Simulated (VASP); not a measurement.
# YRh2 (Fd-3m) in VASP: single point with PBEsol

Aim: the single point of YRh2 with PBEsol.

Everything below comes from runs of VASP 6.6.1. Logs are shortened: lines on timing, memory, paths and dates and some standing lists are left out, and cuts for length are marked.

## Step 1: The cell of the first run

Symmetry: Fd-3m, No. 227, cubic system. The conventional cell has a = 7.444 Å, b = 7.444 Å, c = 7.444 Å, α = 90.00°, β = 90.00°, γ = 90.00°. Y (site symmetry -43m) has 12 Rh at 3.09 Å and 4 Y at 3.22 Å within 4.1 Å. Within 3.5 Å of Rh (site symmetry -3m) lie 6 Rh at 2.63 Å and 6 Y at 3.09 Å.

## Step 2: Single point, PBEsol

POSCAR reads:

```
YRh2
1.0
    0.0000000000      3.7217511434      3.7217511434
    3.7217511434      0.0000000000      3.7217511434
    3.7217511434      3.7217511434      0.0000000000
Y Rh
2 4
Direct
    0.0000000000      0.0000000000      0.0000000000
    0.2500000000      0.2500000000      0.2500000000
    0.6250000000      0.6250000000      0.6250000000
    0.1250000000      0.6250000000      0.6250000000
    0.6250000000      0.6250000000      0.1250000000
    0.6250000000      0.1250000000      0.6250000000
```

INCAR.step1 reads:

```
SYSTEM = YRh2
PREC = Accurate ; ENCUT = 520
EDIFF = 1E-7 ; ISMEAR = 0
SIGMA = 0.1 ; LREAL = .False.
LASPH = .True. ; NELM = 80
ALGO = Fast ; ISIF = 2
LWAVE = .False. ; LCHARG = .True.
LMAXMIX = 4 ; GGA = PS
NBANDS = 50
```

KPOINTS.step1 reads:

```
Automatic mesh
0
Gamma
  8 8 8
  0 0 0
```

INCAR.step2 reads:

```
SYSTEM = YRh2
PREC = Accurate ; ENCUT = 520
EDIFF = 1E-7 ; ISMEAR = -5
SIGMA = 0.1 ; LREAL = .False.
LASPH = .True. ; NELM = 80
ALGO = Fast ; ISIF = 2
LWAVE = .False. ; LCHARG = .False.
LMAXMIX = 4 ; GGA = PS
LORBIT = 10 ; NBANDS = 50
NEDOS = 2001 ; ICHARG = 11
```

KPOINTS.step2 reads:

```
Automatic mesh
0
Gamma
  12 12 12
  0 0 0
```

Potentials or basis: VASP PAW PBE potentials, release 64 (Y_sv, Rh_pv).

Launch:

```console
cat potpaw_PBE.64/Y_sv/POTCAR potpaw_PBE.64/Rh_pv/POTCAR > POTCAR
cp INCAR.step1 INCAR
cp KPOINTS.step1 KPOINTS
mpirun -np 1 vasp_std > vasp.out
cp INCAR.step2 INCAR
cp KPOINTS.step2 KPOINTS
mpirun -np 1 vasp_std > vasp.out
```

OUTCAR:

```text
SYSTEM = YRh2
   PREC = Accurate
   ENCUT = 520
   EDIFF = 1E-7
   ISMEAR = -5
   LREAL = .False.
   LASPH = .True.
   NELM = 80
   ISIF = 2
   GGA = PS
   LORBIT = 10
   ICHARG = 11

 ion  position               nearest neighbor table
   1  0.000  0.000  0.000-   6 3.09   4 3.09   4 3.09   6 3.09   4 3.09   5 3.09   6 3.09   3 3.09
                             3 3.09   5 3.09   5 3.09   3 3.09   2 3.22   2 3.22   2 3.22   2 3.22
   2  0.250  0.250  0.250-   4 3.09   5 3.09   6 3.09   4 3.09   6 3.09   4 3.09   6 3.09   3 3.09
                             5 3.09   3 3.09   5 3.09   3 3.09   1 3.22   1 3.22   1 3.22   1 3.22
   3  0.625  0.625  0.625-   4 2.63   5 2.63   6 2.63   5 2.63   6 2.63   4 2.63   1 3.09   2 3.09
                             1 3.09   2 3.09   1 3.09   2 3.09
   4  0.125  0.625  0.625-   3 2.63   5 2.63   6 2.63   3 2.63   5 2.63   6 2.63   2 3.09   1 3.09
                             1 3.09   2 3.09   2 3.09   1 3.09
   5  0.625  0.625  0.125-   3 2.63   3 2.63   4 2.63   6 2.63   6 2.63   4 2.63   1 3.09   2 3.09
                             1 3.09   2 3.09   1 3.09   2 3.09
   6  0.625  0.125  0.625-   3 2.63   5 2.63   3 2.63   4 2.63   5 2.63   4 2.63   2 3.09   1 3.09
                             2 3.09   2 3.09   1 3.09   1 3.09

  LATTYP: Found a face centered cubic cell.
 ALAT       =     7.4435022868

  Lattice vectors:

 A1 = (   0.0000000000,   3.7217511434,   3.7217511434)
 A2 = (   3.7217511434,   0.0000000000,   3.7217511434)
 A3 = (   3.7217511434,   3.7217511434,   0.0000000000)

Analysis of symmetry for initial positions (statically):
=====================================================================
 Subroutine PRICEL returns:
 Original cell was already a primitive cell.

 Routine SETGRP: Setting up the symmetry group for a
 face centered cubic supercell.

 Subroutine GETGRP returns: Found 48 space group operations
 (whereof 24 operations were pure point group operations)
 out of a pool of 48 trial point group operations.

The static configuration has the point symmetry T_d .
 The point group associated with its full space group is O_h .

Analysis of symmetry for dynamics (positions and initial velocities):
=====================================================================
 Subroutine PRICEL returns:
 Original cell was already a primitive cell.

 Routine SETGRP: Setting up the symmetry group for a
 face centered cubic supercell.

 Subroutine GETGRP returns: Found 48 space group operations
[... 129 lines left out ...]
   ISMEAR =    -5;   SIGMA  =   0.10  broadening in eV -4-tet -1-fermi 0-gaus
   EFERMI_NEDOS =   21; number of points for ismear=-14 and -15
   IALGO  =     68    algorithm
   IMIX   =      4    mixing-type and parameters
     AMIX     =   0.40;   BMIX     =  1.00
     AMIX_MAG =   1.60;   BMIX_MAG =  1.00
  volume/ion in A,a.u.               =      17.18       115.96
  Fermi-wavevector in a.u.,A,eV,Ry     =   1.516778  2.866295 31.301788  2.300617
  Thomas-Fermi vector in A             =   2.626122
   LORBIT       =     10    0 simple, 1 ext, 2 COOP (PROOUT), +10 PAW based schemes
   GGA     = PS    functional components
   LHFCALC =     F    Hartree Fock is set to
   AEXX    =    0.0000 exact exchange contribution
   IVDW    =     0    specifies the selected vdW correction
   LEPSILON=     F    determine dielectric tensor
   LRPA    =     F    only Hartree local field effects (RPA)
 non-spin polarized calculation
 RMM-DIIS sequential band-by-band and
 Fermi weights with tetrahedron method with Bloechl corrections
  energy-cutoff  :      520.00
  volume of cell :      103.10
 maximum number of plane-waves:      2798

 number of electron      81.9999978 magnetization

 Free energy of the ion-electron system (eV)
  ---------------------------------------------------
  ext. energy  EPLUGINS =         0.00000000
  ---------------------------------------------------
  free energy    TOTEN  =       -50.57613015 eV

  energy without entropy =      -50.57613015  energy(sigma->0) =      -50.57613015

 E-fermi :   8.2480     XC(G=0): -12.6401

 val. band max:        8.2704038845   @ k =  -0.1667   0.0833   0.0000
 cond. band min:       8.2371676990   @ k =  -0.4167   0.3333   0.0000
 fundamental gap:     -0.0332361854
 Fermi energy:         8.2480013001

 k-point     1 :       0.0000    0.0000    0.0000
  band No.  band energies     occupation
      1     -38.4566      2.00000
      2     -38.0301      2.00000
      3     -38.0301      2.00000
      4     -38.0301      2.00000
      5     -37.8838      2.00000
      6     -37.8838      2.00000
[... 1261 lines left out ...]
     49      11.2467      0.00000
     50      11.6183      0.00000

 [... further k-points ...]

------------------------ aborting loop because EDIFF is reached ----------------------------------------

  FORCE on cell =-STRESS in cart. coord.  units (eV):
  Direction    XX          YY          ZZ          XY          YZ          ZX
  --------------------------------------------------------------------------------------
  -------------------------------------------------------------------------------------
  Total       -0.0716576     -0.0716576     -0.0716576      0.0000000      0.0000000     -0.0000000
  in kB       -1.1135278     -1.1135278     -1.1135278      0.0000000      0.0000000     -0.0000000
  external PRESSURE =      -1.1135278 kB  Pullay stress =       0.0000000 kB

 VOLUME and BASIS-vectors are now :
 -----------------------------------------------------------------------------
  energy-cutoff  :      520.00
  volume of cell :      103.10
      direct lattice vectors                 reciprocal lattice vectors
     0.000000000  3.721751143  3.721751143    -0.134345361  0.134345361  0.134345361
     3.721751143  0.000000000  3.721751143     0.134345361 -0.134345361  0.134345361
     3.721751143  3.721751143  0.000000000     0.134345361  0.134345361 -0.134345361

 POSITION                                       TOTAL-FORCE (eV/Angst)
 -----------------------------------------------------------------------------------
      0.00000      0.00000      0.00000         0.000000      0.000000      0.000000
      1.86088      1.86088      1.86088        -0.000000     -0.000000     -0.000000
      4.65219      4.65219      4.65219        -0.000000     -0.000000     -0.000000
      4.65219      2.79131      2.79131        -0.000000     -0.000000     -0.000000
      2.79131      2.79131      4.65219        -0.000000     -0.000000     -0.000000
      2.79131      4.65219      2.79131        -0.000000     -0.000000     -0.000000
 -----------------------------------------------------------------------------------
    total drift:                                0.000000      0.000000      0.000000

  FREE ENERGIE OF THE ION-ELECTRON SYSTEM (eV)
  ---------------------------------------------------
  free  energy   TOTEN  =       -50.5761301461 eV

  energy  without entropy=      -50.5761301461  energy(sigma->0) =      -50.57613015

 total charge

# of ion       s       p       d       f       tot
--------------------------------------------------
    1        2.241   6.415   1.061   0.053   9.770
    2        2.241   6.415   1.061   0.053   9.770
    3        0.452   6.258   7.163   0.000  13.872
    4        0.452   6.258   7.163   0.000  13.872
    5        0.452   6.258   7.163   0.000  13.872
    6        0.452   6.258   7.163   0.000  13.872
--------------------------------------------------
tot          6.289  37.863  30.772   0.105  75.030
```

OSZICAR.step1:

```text
N       E                     dE             d eps       ncg     rms          rms(c)
DAV:   1     0.914958848380E+03    0.91496E+03   -0.48945E+04  2900   0.181E+03
DAV:   2    -0.116945129289E+02   -0.92665E+03   -0.90038E+03  3138   0.543E+02
[... 19 lines left out ...]
RMM:  22    -0.505846774888E+02   -0.14688E-06   -0.86593E-07  2709   0.288E-03    0.209E-03
RMM:  23    -0.505846770952E+02    0.39356E-06   -0.27988E-07  2510   0.254E-03    0.144E-03
RMM:  24    -0.505846767880E+02    0.30723E-06   -0.57775E-07  2798   0.294E-03    0.305E-03
RMM:  25    -0.505846768909E+02   -0.10290E-06   -0.76005E-08  1889   0.149E-03    0.209E-03
RMM:  26    -0.505846770053E+02   -0.11437E-06   -0.22243E-07  2218   0.166E-03    0.695E-04
RMM:  27    -0.505846770555E+02   -0.50251E-07   -0.87822E-08  1567   0.125E-03
   1 F= -.50584677E+02 E0= -.50579636E+02  d E =-.100812E-01
```

It took 11 min on 1 thread of Intel Xeon Platinum 8559C (Emerald Rapids), shared host; peak memory 0.44 GiB.

Results:

- Valence electrons inside the program's atomic spheres: Y 9.77; Rh 13.87

Caveat: the PAW data sets were made with another functional, which shifts forces and pressure a little.
